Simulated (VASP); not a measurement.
# HfRh3 (Pm-3m) in VASP: further runs, part 2 of 2

VASP 6.6.1. The steps go on from the part before.

## (3) Single point, r2SCAN

This run uses another cell than the first one, of 14.58 Å³/atom.

File POSCAR:

```
HfRh3
1.0
    3.8781328999      0.0000000000      0.0000000000
    0.0000000000      3.8781328999      0.0000000000
    0.0000000000      0.0000000000      3.8781328999
Hf Rh
1 3
Direct
    0.0000000000      0.0000000000      0.0000000000
    0.0000000000      0.5000000000      0.5000000000
    0.5000000000      0.0000000000      0.5000000000
    0.5000000000      0.5000000000      0.0000000000
```

File INCAR.step1:

```
ALGO = Normal ; EDIFF = 1E-4
ENCUT = 520 ; GGA = PE
ISMEAR = -1 ; LASPH = T
LCHARG = F ; LREAL = F
LWAVE = T ; NBANDS = 36
NELM = 100 ; PREC = Accurate
SIGMA = 0.05
```

File INCAR.step2:

```
ALGO = Normal ; EDIFF = 1E-7
ENCUT = 520 ; ISIF = 2
ISMEAR = -1 ; ISTART = 1
LASPH = T ; LCHARG = F
LMIXTAU = T ; LREAL = F
LWAVE = F ; METAGGA = R2SCAN
NBANDS = 36 ; NELM = 100
PREC = Accurate ; SIGMA = 0.05
```

File KPOINTS:

```
k-points
0
Gamma
  6 6 6
```

Potentials or basis: VASP PAW PBE potentials, release 64 (Hf_pv, Rh_pv).

Launch:

```bash
$ cat potpaw_PBE.64/Hf_pv/POTCAR potpaw_PBE.64/Rh_pv/POTCAR > POTCAR
$ cp INCAR.step1 INCAR
$ mpirun -np 1 vasp_std > vasp.out
$ cp INCAR.step2 INCAR
$ mpirun -np 1 vasp_std > vasp.out
```

OUTCAR:

```text
EDIFF = 1E-7
   ENCUT = 520
   ISIF = 2
   ISMEAR = -1
   ISTART = 1
   LASPH = T
   LREAL = F
   METAGGA = R2SCAN
   NELM = 100
   PREC = Accurate

 ion  position               nearest neighbor table
   1  0.000  0.000  0.000-   2 2.74   3 2.74   4 2.74   2 2.74   3 2.74   2 2.74   4 2.74   2 2.74
                             3 2.74   4 2.74   3 2.74   4 2.74
   2  0.000  0.500  0.500-   1 2.74   3 2.74   4 2.74   1 2.74   4 2.74   1 2.74   3 2.74   1 2.74
                             3 2.74   4 2.74   4 2.74   3 2.74
   3  0.500  0.000  0.500-   1 2.74   2 2.74   4 2.74   1 2.74   4 2.74   2 2.74   4 2.74   4 2.74
                             1 2.74   2 2.74   1 2.74   2 2.74
   4  0.500  0.500  0.000-   1 2.74   2 2.74   3 2.74   2 2.74   3 2.74   1 2.74   3 2.74   3 2.74
                             1 2.74   2 2.74   2 2.74   1 2.74

  LATTYP: Found a simple cubic cell.
 ALAT       =     3.8781328999

  Lattice vectors:

 A1 = (   3.8781328999,   0.0000000000,   0.0000000000)
 A2 = (   0.0000000000,   3.8781328999,   0.0000000000)
 A3 = (   0.0000000000,   0.0000000000,   3.8781328999)

Analysis of symmetry for initial positions (statically):
[... 170 lines left out ...]
  energy without entropy =     -120.70858434  energy(sigma->0) =     -120.72340848

 E-fermi :   9.9833     XC(G=0): -14.7391

 val. band max:        9.9681070434   @ k =   0.3333   0.3333   0.0000
 cond. band min:      10.0055359967   @ k =   0.5000   0.3333   0.3333
 fundamental gap:      0.0374289533
 Fermi energy:         9.9832965429

 k-point     1 :       0.0000    0.0000    0.0000
  band No.  band energies     occupation
      1     -37.8716      2.00000
      2     -37.8716      2.00000
      3     -37.8716      2.00000
      4     -37.6193      2.00000
      5     -37.6193      2.00000
      6     -37.6193      2.00000
[... 769 lines left out ...]
     35      15.6249      0.00000
     36      15.6249      0.00000

------------------------ aborting loop because EDIFF is reached ----------------------------------------

  FORCE on cell =-STRESS in cart. coord.  units (eV):
  Direction    XX          YY          ZZ          XY          YZ          ZX
  --------------------------------------------------------------------------------------
  -------------------------------------------------------------------------------------
  Total        2.5646915      2.5646915      2.5646915      0.0000000      0.0000000      0.0000000
  in kB       70.4494568     70.4494568     70.4494568      0.0000000      0.0000000      0.0000000
  external PRESSURE =      70.4494568 kB  Pullay stress =       0.0000000 kB

 VOLUME and BASIS-vectors are now :
 -----------------------------------------------------------------------------
  energy-cutoff  :      520.00
  volume of cell :       58.33
      direct lattice vectors                 reciprocal lattice vectors
     3.878132900  0.000000000  0.000000000     0.257856042  0.000000000  0.000000000
     0.000000000  3.878132900  0.000000000     0.000000000  0.257856042  0.000000000
     0.000000000  0.000000000  3.878132900     0.000000000  0.000000000  0.257856042

 POSITION                                       TOTAL-FORCE (eV/Angst)
 -----------------------------------------------------------------------------------
      0.00000      0.00000      0.00000         0.000000      0.000000      0.000000
      0.00000      1.93907      1.93907         0.000000      0.000000      0.000000
      1.93907      0.00000      1.93907         0.000000      0.000000      0.000000
      1.93907      1.93907      0.00000         0.000000      0.000000      0.000000
 -----------------------------------------------------------------------------------
    total drift:                                0.000000      0.000000     -0.000000

  FREE ENERGIE OF THE ION-ELECTRON SYSTEM (eV)
  ---------------------------------------------------
  free  energy   TOTEN  =      -120.7382326215 eV

  energy  without entropy=     -120.7085843379  energy(sigma->0) =     -120.72340848
```

Run time: 87 s. Hardware: 1 thread of Intel Xeon 6975P-C (Granite Rapids), shared host; peak memory 0.19 GiB.

What came out:

```
Free energy            : -120.7382 eV
Pressure               : 7.0 GPa
Band gap on the k mesh : zero (an odd number of electrons rules out a gap without spin polarisation)
```

Caveat: the cell stands under pressure; the PAW data sets were made with another functional, which shifts forces and pressure a little; spin-orbit coupling is left out, which moves the levels of the heavy elements.

## (4) Single point, r2SCAN

This run uses another cell than the first one, of 14.96 Å³/atom.

File POSCAR:

```
HfRh3
1.0
    3.9110000000      0.0000000000      0.0000000000
    0.0000000000      3.9110000000      0.0000000000
    0.0000000000      0.0000000000      3.9110000000
Hf Rh
1 3
Direct
    0.0000000000      0.0000000000      0.0000000000
    0.0000000000      0.5000000000      0.5000000000
    0.5000000000      0.0000000000      0.5000000000
    0.5000000000      0.5000000000      0.0000000000
```

File INCAR.step1:

```
SYSTEM = HfRh3
ALGO = Normal
EDIFF = 1E-4
ENCUT = 520
GGA = PE
ISMEAR = -1
LASPH = .True.
LCHARG = .False.
LREAL = .False.
LWAVE = .True.
NBANDS = 36
NELM = 60
PREC = Accurate
SIGMA = 0.05
```

File INCAR.step2:

```
SYSTEM = HfRh3
ALGO = Normal
EDIFF = 1E-7
ENCUT = 520
ISIF = 2
ISMEAR = -1
ISTART = 1
LASPH = .True.
LCHARG = .False.
LMIXTAU = .True.
LREAL = .False.
LWAVE = .False.
METAGGA = R2SCAN
NBANDS = 36
NELM = 60
PREC = Accurate
SIGMA = 0.05
```

File KPOINTS:

```
k-points
0
Gamma
  6 6 6
  0 0 0
```

Launch:

```bash
$ cat potpaw_PBE.64/Hf_pv/POTCAR potpaw_PBE.64/Rh_pv/POTCAR > POTCAR
$ cp INCAR.step1 INCAR
$ mpirun -np 1 vasp_std > vasp.out
$ cp INCAR.step2 INCAR
$ mpirun -np 1 vasp_std > vasp.out
```

It took 90 s on 1 thread of Intel Xeon 6975P-C (Granite Rapids), shared host; peak memory 0.18 GiB.

The run converged. Its results:

* Free energy: -120.7737 eV
* Pressure: 0.5 GPa
* Band gap on the k mesh: zero (an odd number of electrons rules out a gap without spin polarisation)

Levels at points of the mesh, in eV from the Fermi level:
| k point | band 23 | band 24 | band 25 | band 26 | band 27 | band 28 | band 29 | band 30 | band 31 | band 32 |
| --- | --- | --- | --- | --- | --- | --- | --- | --- | --- | --- |
| (0.00, 0.00, 0.00) | -0.33 | -0.33 | 0.66 | 1.20 | 1.20 | 1.20 | 3.83 | 3.83 | 3.83 | 4.42 |
| (0.50, 0.00, 0.00) | -1.66 | -1.25 | -1.18 | -1.18 | -1.08 | -0.07 | 1.21 | 2.10 | 2.10 | 3.32 |
| (0.50, 0.50, 0.00) | -2.70 | -1.67 | -1.57 | -1.57 | -1.43 | -1.04 | -0.72 | 2.89 | 2.89 | 3.30 |
| (0.50, 0.50, 0.50) | -1.77 | -1.77 | 0.77 | 0.77 | 0.77 | 1.03 | 1.39 | 1.39 | 1.39 | 3.74 |

Caveat: the PAW data sets were made with another functional, which shifts forces and pressure a little; spin-orbit coupling is left out, which moves the levels of the heavy elements.

## (5) Overview

```tsv
cell	gap on the mesh (eV)	pressure (GPa)
a = 3.845 Å, 4 atoms	none	14.5
a = 3.878 Å, 4 atoms	none	7.0
a = 3.911 Å, 4 atoms	none	0.5
```

Alike in all rows: task single point; level r2SCAN; potentials or basis VASP PAW PBE potentials, release 64 (Hf_pv, Rh_pv); no spin polarisation; k mesh 6 × 6 × 6; cutoff (eV) 520; smearing fermi-dirac 0.05 eV.

Caveats: the PAW data sets were made with another functional, which shifts forces and pressure a little; spin-orbit coupling is left out, which moves the levels of the heavy elements; the cell stands under pressure (at least some runs).

Total energies depend on the potentials used, so only differences within one code and one set of settings carry meaning.

The gap in the log of VASP goes by the Fermi energy; the results here count the filled bands.